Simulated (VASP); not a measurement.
# SrMg (Fm-3m) in VASP: a series of runs

SrMg is run at these levels: PBEsol; tasks: single point.

Everything below comes from runs of VASP 6.6.1. Logs are shortened: lines on timing, memory, paths and dates and some standing lists are left out, and cuts for length are marked.

## (1) The cell of the first run

It takes space group Fm-3m (No. 225, cubic). The conventional cell has a = 6.807 Å, b = 6.807 Å, c = 6.807 Å, α = 90.00°, β = 90.00°, γ = 90.00°. Within 4.5 Å of Sr (site symmetry m-3m) lie 6 Mg at 3.40 Å. Within 4.5 Å of Mg (site symmetry m-3m) lie 6 Sr at 3.40 Å.

## (2) Single point, PBEsol

Contents of INCAR:

```
SYSTEM = SrMg
  PREC = Accurate
  ENCUT = 520
  EDIFF = 1E-7
  ISMEAR = 1
  SIGMA = 0.15
  LREAL = .FALSE.
  LASPH = .TRUE.
  NELM = 100
  ALGO = Normal
  ISIF = 2
  LWAVE = .FALSE.
  LCHARG = .FALSE.
  GGA = PS
  NBANDS = 13
```

Contents of KPOINTS:

```
regular mesh
0
G
  7 7 7
  0 0 0
```

Contents of POSCAR:

```
SrMg
1.0
    0.0000000000      3.4035843232      3.4035843232
    3.4035843232      0.0000000000      3.4035843232
    3.4035843232      3.4035843232      0.0000000000
Sr Mg
1 1
Direct
    0.5000000000      0.5000000000      0.5000000000
    0.0000000000      0.0000000000      0.0000000000
```

Potentials or basis: VASP PAW PBE potentials, release 64 (Sr_sv, Mg).

The run is started by

```sh
> cat potpaw_PBE.64/Sr_sv/POTCAR potpaw_PBE.64/Mg/POTCAR > POTCAR
> mpirun -np 1 vasp_std > vasp.out
```

OUTCAR:

```text
SYSTEM = SrMg
   PREC = Accurate
   ENCUT = 520
   EDIFF = 1E-7
   ISMEAR = 1
   LREAL = .FALSE.
   LASPH = .TRUE.
   NELM = 100
   ISIF = 2
   GGA = PS

 ion  position               nearest neighbor table
   1  0.500  0.500  0.500-   2 3.40   2 3.40   2 3.40   2 3.40   2 3.40   2 3.40
   2  0.000  0.000  0.000-   1 3.40   1 3.40   1 3.40   1 3.40   1 3.40   1 3.40

  LATTYP: Found a face centered cubic cell.
 ALAT       =     6.8071686464

  Lattice vectors:

 A1 = (   0.0000000000,   3.4035843232,   3.4035843232)
 A2 = (   3.4035843232,   0.0000000000,   3.4035843232)
 A3 = (   3.4035843232,   3.4035843232,   0.0000000000)

Analysis of symmetry for initial positions (statically):
=====================================================================
 Subroutine PRICEL returns:
 Original cell was already a primitive cell.

 Routine SETGRP: Setting up the symmetry group for a
 face centered cubic supercell.

 Subroutine GETGRP returns: Found 48 space group operations
 (whereof 48 operations were pure point group operations)
 out of a pool of 48 trial point group operations.

The static configuration has the point symmetry O_h .

Analysis of symmetry for dynamics (positions and initial velocities):
=====================================================================
 Subroutine PRICEL returns:
 Original cell was already a primitive cell.

 Routine SETGRP: Setting up the symmetry group for a
 face centered cubic supercell.

 Subroutine GETGRP returns: Found 48 space group operations
 (whereof 48 operations were pure point group operations)
 out of a pool of 48 trial point group operations.

The dynamic configuration has the point symmetry O_h .

 Subroutine INISYM returns: Found 48 space group operations
 (whereof 48 operations are pure point group operations),
 and found     1 'primitive' translations

----------------------------------------------------------------------------------------

                                     Primitive cell

  volume of cell :      78.8569

  direct lattice vectors                    reciprocal lattice vectors
     0.000000000  3.403584323  3.403584323    -0.146903956  0.146903956  0.146903956
     3.403584323  0.000000000  3.403584323     0.146903956 -0.146903956  0.146903956
     3.403584323  3.403584323  0.000000000     0.146903956  0.146903956 -0.146903956

  length of vectors
     4.813395111  4.813395111  4.813395111     0.254445115  0.254445115  0.254445115

  position of ions in fractional coordinates (direct lattice)
     0.500000000  0.500000000  0.500000000
     0.000000000  0.000000000  0.000000000

  ion indices of the primitive-cell ions
   primitive index   ion index
                 1           1
                 2           2

----------------------------------------------------------------------------------------

 KPOINTS: regular mesh

Automatic generation of k-mesh.
 Grid dimensions read from file:
 generate k-points for:    7    7    7

 Generating k-lattice:

  Cartesian coordinates                     Fractional coordinates (reciprocal lattice)
    -0.020986279  0.020986279  0.020986279     0.142857143  0.000000000  0.000000000
     0.020986279 -0.020986279  0.020986279     0.000000000  0.142857143  0.000000000
     0.020986279  0.020986279 -0.020986279     0.000000000  0.000000000  0.142857143

  Length of vectors
     0.036349302  0.036349302  0.036349302

  Shift w.r.t. Gamma in fractional coordinates (k-lattice)
     0.000000000  0.000000000  0.000000000

 Subroutine IBZKPT returns following result:
 ===========================================

 Found     20 irreducible k-points:

 Following reciprocal coordinates:
            Coordinates               Weight
  0.000000  0.000000  0.000000      1.000000
  0.142857  0.000000  0.000000      8.000000
  0.285714  0.000000  0.000000      8.000000
  0.428571  0.000000  0.000000      8.000000
  0.142857  0.142857  0.000000      6.000000
  0.285714  0.142857  0.000000     24.000000
[... 12 lines left out ...]
 -0.428571  0.428571  0.142857     24.000000
 -0.285714  0.428571  0.142857     24.000000
   k-points           NKPTS =     20   k-points in BZ     NKDIM =     20   number of bands    NBANDS=     13
   number of dos      NEDOS =    301   number of ions     NIONS =      2
   total plane-waves  NPLWV =  46656
   dimension x,y,z NGX =    36 NGY =   36 NGZ =   36
   dimension x,y,z NGXF=    72 NGYF=   72 NGZF=   72
   ions per type =               1   1
   NGX,Y,Z   is equivalent  to a cutoff of  12.43, 12.43, 12.43 a.u.
   NGXF,Y,Z  is equivalent  to a cutoff of  24.87, 24.87, 24.87 a.u.
 SYSTEM =  SrMg
   PREC   = accura    normal or accurate (medium, high low for compatibility)
   ISTART =      0    job   : 0-new  1-cont  2-samecut
   ICHARG =      2    charge: 1-file 2-atom 10-const
   ISPIN  =      1    spin polarized calculation?
   LNONCOLLINEAR =      F non collinear calculations
   LSORBIT =      F    spin-orbit coupling
   LASPH  =      T    aspherical Exc in radial PAW
   ENCUT  =  520.0 eV  38.22 Ry    6.18 a.u.   8.95  8.95  8.95*2*pi/ulx,y,z
   NELM   =    100;   NELMIN=  2; NELMDL= -5     # of ELM steps
   EDIFF  = 0.1E-06   stopping-criterion for ELM
   LREAL  =      F    real-space projection
   EDIFFG = 0.1E-05   stopping-criterion for IOM
   NSW    =      0    number of steps for IOM
   IBRION =     -1    ionic relax: 0-MD 1-quasi-New 2-CG
   NFREE  =      0    steps in history (QN), initial steepest desc. (CG)
   ISIF   =      2    stress and relaxation
   ISYM   =      2    0-nonsym 1-usesym 2-fastsym
   POTIM  = 0.5000    time-step for ionic-motion
   TEBEG  =    0.0;   TEEND  =   0.0 temperature during run
   PSTRESS=    0.0 pullay stress
   NELECT =      12.0000    total number of electrons
   NUPDOWN=      -1.0000    fix difference up-down
   EMIN   =  10.00;   EMAX   =-10.00  energy-range for DOS
   EFERMI =   0.00;   METHOD = LEGACY
   ISMEAR =     1;   SIGMA  =   0.15  broadening in eV -4-tet -1-fermi 0-gaus
   EFERMI_NEDOS =   21; number of points for ismear=-14 and -15
   IALGO  =     38    algorithm
   IMIX   =      4    mixing-type and parameters
     AMIX     =   0.40;   BMIX     =  1.00
     AMIX_MAG =   1.60;   BMIX_MAG =  1.00
  volume/ion in A,a.u.               =      39.43       266.08
  Fermi-wavevector in a.u.,A,eV,Ry     =   0.874021  1.651661 10.393673  0.763913
  Thomas-Fermi vector in A             =   1.993494
   LORBIT       =      0    0 simple, 1 ext, 2 COOP (PROOUT), +10 PAW based schemes
   GGA     = PS    functional components
   LHFCALC =     F    Hartree Fock is set to
   AEXX    =    0.0000 exact exchange contribution
   IVDW    =     0    specifies the selected vdW correction
   LEPSILON=     F    determine dielectric tensor
   LRPA    =     F    only Hartree local field effects (RPA)
 non-spin polarized calculation
 Methfessel and Paxton  Order N= 1 SIGMA  =   0.15
  energy-cutoff  :      520.00
  volume of cell :       78.86
 maximum number of plane-waves:      2137
   NGX = 17   NGY = 17   NGZ = 17

 number of electron      12.0000000 magnetization

 Free energy of the ion-electron system (eV)
  ---------------------------------------------------
  ext. energy  EPLUGINS =         0.00000000
  ---------------------------------------------------
  free energy    TOTEN  =        -3.07234282 eV

  energy without entropy =       -3.06907905  energy(sigma->0) =       -3.07125490

 E-fermi :   1.4911     XC(G=0):  -7.7493

 val. band max:        1.4858898514   @ k =   0.2857   0.0000   0.0000
 cond. band min:       1.5484546483   @ k =  -0.4286   0.4286   0.0000
 fundamental gap:      0.0625647969
 Fermi energy:         1.4911077516

 k-point     1 :       0.0000    0.0000    0.0000
  band No.  band energies     occupation
      1     -34.6000      2.00000
      2     -16.6019      2.00000
      3     -16.6019      2.00000
      4     -16.6019      2.00000
      5      -3.1217      2.00000
      6       3.4356     -0.00000
      7       3.4356     -0.00000
      8       3.4356     -0.00000
      9       4.1913     -0.00000
     10       4.1913     -0.00000
     11       5.5365      0.00000
     12       5.5365      0.00000
     13       5.5365      0.00000

 k-point     2 :       0.1429    0.0000    0.0000
  band No.  band energies     occupation
      1     -34.5995      2.00000
      2     -16.6147      2.00000
      3     -16.6037      2.00000
      4     -16.6037      2.00000
      5      -2.8894      2.00000
      6       2.7869     -0.00000
      7       3.3534     -0.00000
      8       3.3534     -0.00000
      9       3.9484     -0.00000
     10       3.9484     -0.00000
     11       5.2577      0.00000
     12       6.3233      0.00000
     13       6.3233      0.00000

 k-point     3 :       0.2857    0.0000    0.0000
  band No.  band energies     occupation
      1     -34.5983      2.00000
      2     -16.6431      2.00000
      3     -16.6076      2.00000
      4     -16.6076      2.00000
      5      -2.2222      2.00000
      6       1.4859      1.05884
      7       2.8342     -0.00000
      8       2.8342     -0.00000
      9       4.4382     -0.00000
     10       4.4382     -0.00000
     11       5.0126      0.00000
     12       7.4573      0.00000
     13       7.4612      0.00000
[... 241 lines left out ...]
 k-point    19 :      -0.4286    0.4286    0.1429
  band No.  band energies     occupation
      1     -34.5965      2.00000
      2     -16.6550      2.00000
      3     -16.6319      2.00000
      4     -16.6249      2.00000
      5      -0.8622      2.00000
      6       0.9526      2.00000
      7       1.5513      0.37754
      8       2.3756     -0.00000
      9       4.1344     -0.00000
     10       4.7994      0.00000
     11       5.6978      0.00000
     12       6.1015      0.00000
     13       6.3331      0.00000

 k-point    20 :      -0.2857    0.4286    0.1429
  band No.  band energies     occupation
      1     -34.5964      2.00000
      2     -16.6469      2.00000
      3     -16.6437      2.00000
      4     -16.6238      2.00000
      5      -0.5615      2.00000
      6       0.9068      2.00000
      7       1.1138      2.00216
      8       2.1768     -0.00000
      9       4.2782     -0.00000
     10       5.2668      0.00000
     11       5.4033      0.00000
     12       6.1042      0.00000
     13       6.6284      0.00000

------------------------ aborting loop because EDIFF is reached ----------------------------------------

  FORCE on cell =-STRESS in cart. coord.  units (eV):
  Direction    XX          YY          ZZ          XY          YZ          ZX
  --------------------------------------------------------------------------------------
  -------------------------------------------------------------------------------------
  Total        0.4684835      0.4684835      0.4684835      0.0000000      0.0000000      0.0000000
  in kB        9.5184310      9.5184310      9.5184310      0.0000000      0.0000000      0.0000000
  external PRESSURE =       9.5184310 kB  Pullay stress =       0.0000000 kB

 VOLUME and BASIS-vectors are now :
 -----------------------------------------------------------------------------
  energy-cutoff  :      520.00
  volume of cell :       78.86
      direct lattice vectors                 reciprocal lattice vectors
     0.000000000  3.403584323  3.403584323    -0.146903956  0.146903956  0.146903956
     3.403584323  0.000000000  3.403584323     0.146903956 -0.146903956  0.146903956
     3.403584323  3.403584323  0.000000000     0.146903956  0.146903956 -0.146903956

 POSITION                                       TOTAL-FORCE (eV/Angst)
 -----------------------------------------------------------------------------------
      3.40358      3.40358      3.40358        -0.000000     -0.000000      0.000000
      0.00000      0.00000      0.00000         0.000000      0.000000     -0.000000
 -----------------------------------------------------------------------------------
    total drift:                                0.000000      0.000000      0.000000

  FREE ENERGIE OF THE ION-ELECTRON SYSTEM (eV)
  ---------------------------------------------------
  free  energy   TOTEN  =        -3.0723428219 eV

  energy  without entropy=       -3.0690790487  energy(sigma->0) =       -3.07125490
```

It took 15 s on 1 thread of Intel Xeon Platinum 8488C (Sapphire Rapids), shared host; peak memory 0.21 GiB.

Results:

```
Free energy            : -3.0723 eV
Pressure               : 1.0 GPa
Band gap on the k mesh : zero (band 6 reaches 3.44 eV, above the bottom of band 7 at 1.11 eV)
```

Caveat: the PAW data sets were made with another functional, which shifts forces and pressure a little.

## (3) Single point, PBEsol

This run uses another cell than the first one, of 41.14 Å³/atom, 1.043 times its volume.

Contents of INCAR:

```
SYSTEM = SrMg
ALGO = Normal
EDIFF = 1E-7
ENCUT = 520
GGA = PS
ISIF = 2
ISMEAR = 1
LASPH = .True.
LCHARG = .False.
LREAL = .False.
LWAVE = .False.
NBANDS = 13
NELM = 100
PREC = Accurate
SIGMA = 0.15
```

Contents of KPOINTS:

```
k-points
0
Gamma
  7 7 7
  0 0 0
```

Contents of POSCAR:

```
SrMg
1.0
    0.0000000000      3.4522135265      3.4522135265
    3.4522135265      0.0000000000      3.4522135265
    3.4522135265      3.4522135265      0.0000000000
Sr Mg
1 1
Direct
    0.5000000000      0.5000000000      0.5000000000
    0.0000000000      0.0000000000      0.0000000000
```

Potentials or basis: VASP PAW PBE potentials, release 64 (Sr_sv, Mg).

The run is started by

```sh
> cat potpaw_PBE.64/Sr_sv/POTCAR potpaw_PBE.64/Mg/POTCAR > POTCAR
> mpirun -np 1 vasp_std > vasp.out
```

OUTCAR:

```text
SYSTEM = SrMg
   EDIFF = 1E-7
   ENCUT = 520
   GGA = PS
   ISIF = 2
   ISMEAR = 1
   LASPH = .True.
   LREAL = .False.
   NELM = 100
   PREC = Accurate

 ion  position               nearest neighbor table
   1  0.500  0.500  0.500-   2 3.45   2 3.45   2 3.45   2 3.45   2 3.45   2 3.45
   2  0.000  0.000  0.000-   1 3.45   1 3.45   1 3.45   1 3.45   1 3.45   1 3.45

  LATTYP: Found a face centered cubic cell.
 ALAT       =     6.9044270530

  Lattice vectors:

[... 501 lines left out ...]

  FORCE on cell =-STRESS in cart. coord.  units (eV):
  Direction    XX          YY          ZZ          XY          YZ          ZX
  --------------------------------------------------------------------------------------
  -------------------------------------------------------------------------------------
  Total        0.0933435      0.0933435      0.0933435     -0.0000000      0.0000000     -0.0000000
  in kB        1.8174881      1.8174881      1.8174881     -0.0000000      0.0000000     -0.0000000
  external PRESSURE =       1.8174881 kB  Pullay stress =       0.0000000 kB

 VOLUME and BASIS-vectors are now :
 -----------------------------------------------------------------------------
  energy-cutoff  :      520.00
  volume of cell :       82.29
      direct lattice vectors                 reciprocal lattice vectors
     0.000000000  3.452213527  3.452213527    -0.144834610  0.144834610  0.144834610
     3.452213527  0.000000000  3.452213527     0.144834610 -0.144834610  0.144834610
     3.452213527  3.452213527  0.000000000     0.144834610  0.144834610 -0.144834610

 POSITION                                       TOTAL-FORCE (eV/Angst)
 -----------------------------------------------------------------------------------
      3.45221      3.45221      3.45221         0.000000      0.000000      0.000000
      0.00000      0.00000      0.00000        -0.000000     -0.000000     -0.000000
 -----------------------------------------------------------------------------------
    total drift:                                0.000000      0.000000      0.000000

  FREE ENERGIE OF THE ION-ELECTRON SYSTEM (eV)
  ---------------------------------------------------
  free  energy   TOTEN  =        -3.0842841260 eV

  energy  without entropy=       -3.0825407394  energy(sigma->0) =       -3.08370300
```

Run time: 13 s. Hardware: 1 thread of Intel Xeon Platinum 8488C (Sapphire Rapids), shared host; peak memory 0.21 GiB.

Results:

```yaml
Free_energy: -3.0843 eV
Pressure: 0.2 GPa
Band_gap_on_the_k_mesh: zero (band 6 reaches 3.27 eV, above the bottom of band 7 at 0.97 eV)
```

Caveat: the PAW data sets were made with another functional, which shifts forces and pressure a little.

## (4) Single point, PBEsol

This run uses another cell than the first one, of 42.86 Å³/atom, 1.087 times its volume.

Contents of INCAR:

```
PREC     = Accurate       # precision mode
ENCUT    = 520            # plane-wave cutoff, eV
EDIFF    = 1E-7           # SCF threshold, eV
ISMEAR   = 1              # smearing method
SIGMA    = 0.15           # smearing width, eV
LREAL    = False          # projectors in reciprocal space
LASPH    = True           # aspherical terms in the spheres
NELM     = 100            # most SCF steps
ALGO     = Normal         # electronic algorithm
ISIF     = 2              # what is computed and relaxed
LWAVE    = False          # write WAVECAR
LCHARG   = True           # write CHGCAR
GGA      = PS             # functional
LELF     = True           # ELF
LVHAR    = True         
NBANDS   = 13             # bands
```

Contents of KPOINTS:

```
regular mesh
0
Gamma
  7 7 7
```

Contents of POSCAR:

```
SrMg
1.0
    0.0000000000      3.4995100000      3.4995100000
    3.4995100000      0.0000000000      3.4995100000
    3.4995100000      3.4995100000      0.0000000000
Sr Mg
1 1
Direct
    0.5000000000      0.5000000000      0.5000000000
    0.0000000000      0.0000000000      0.0000000000
```

The run is started by

```sh
> cat potpaw_PBE.64/Sr_sv/POTCAR potpaw_PBE.64/Mg/POTCAR > POTCAR
> mpirun -np 1 vasp_std > vasp.out
```

Wall time 24 s (1 thread of Intel Xeon Platinum 8488C (Sapphire Rapids), shared host); peak memory 0.24 GiB.

Results (log left out):

| Quantity | Value |
| --- | --- |
| Free energy | -3.0812 eV |
| Pressure | -0.5 GPa |
| Band gap on the k mesh | zero (band 6 reaches 3.12 eV, above the bottom of band 7 at 0.83 eV) |

Levels at points of the mesh, in eV from the Fermi level:
```tsv
k point	band 4	band 5	band 6	band 7	band 8	band 9
(0.00, 0.00, 0.00)	-18.29	-4.45	1.91	1.91	1.91	2.59
```

Caveat: the PAW data sets were made with another functional, which shifts forces and pressure a little.

## (5) Single point, PBEsol

This run uses another cell than the first one, of 44.57 Å³/atom, 1.130 times its volume.

Contents of INCAR:

```
PREC = Accurate
ENCUT = 520
EDIFF = 1E-6
ISMEAR = 1
SIGMA = 0.15
LREAL = False
LASPH = True
NELM = 60
ALGO = Normal
ISIF = 2
LWAVE = False
LCHARG = False
GGA = PS
NBANDS = 13
```

KPOINTS is that of step 4.

Contents of POSCAR:

```
SrMg
1.0
    0.0000000000      3.5455614653      3.5455614653
    3.5455614653      0.0000000000      3.5455614653
    3.5455614653      3.5455614653      0.0000000000
Sr Mg
1 1
Direct
    0.5000000000      0.5000000000      0.5000000000
    0.0000000000      0.0000000000      0.0000000000
```

The run is started by

```sh
> cat potpaw_PBE.64/Sr_sv/POTCAR potpaw_PBE.64/Mg/POTCAR > POTCAR
> mpirun -np 1 vasp_std > vasp.out
```

Run time: 18 s. Hardware: 1 thread of Intel Xeon Platinum 8488C (Sapphire Rapids), shared host; peak memory 0.24 GiB.

Results (log left out):

- Free energy: -3.0658 eV
- Pressure: -1.0 GPa
- Band gap on the k mesh: zero (band 6 reaches 2.97 eV, above the bottom of band 7 at 0.71 eV)

Levels at points of the mesh, in eV from the Fermi level:
```
           k point  band 2  band 3  band 4  band 5  band 6  band 7  band 8  band 9  band 10  band 11
(0.00, 0.00, 0.00)  -18.39  -18.39  -18.39   -4.37    1.89    1.89    1.89    2.54     2.54     3.61
```

Caveat: the PAW data sets were made with another functional, which shifts forces and pressure a little.

(Part 1 of 2 ends here.)
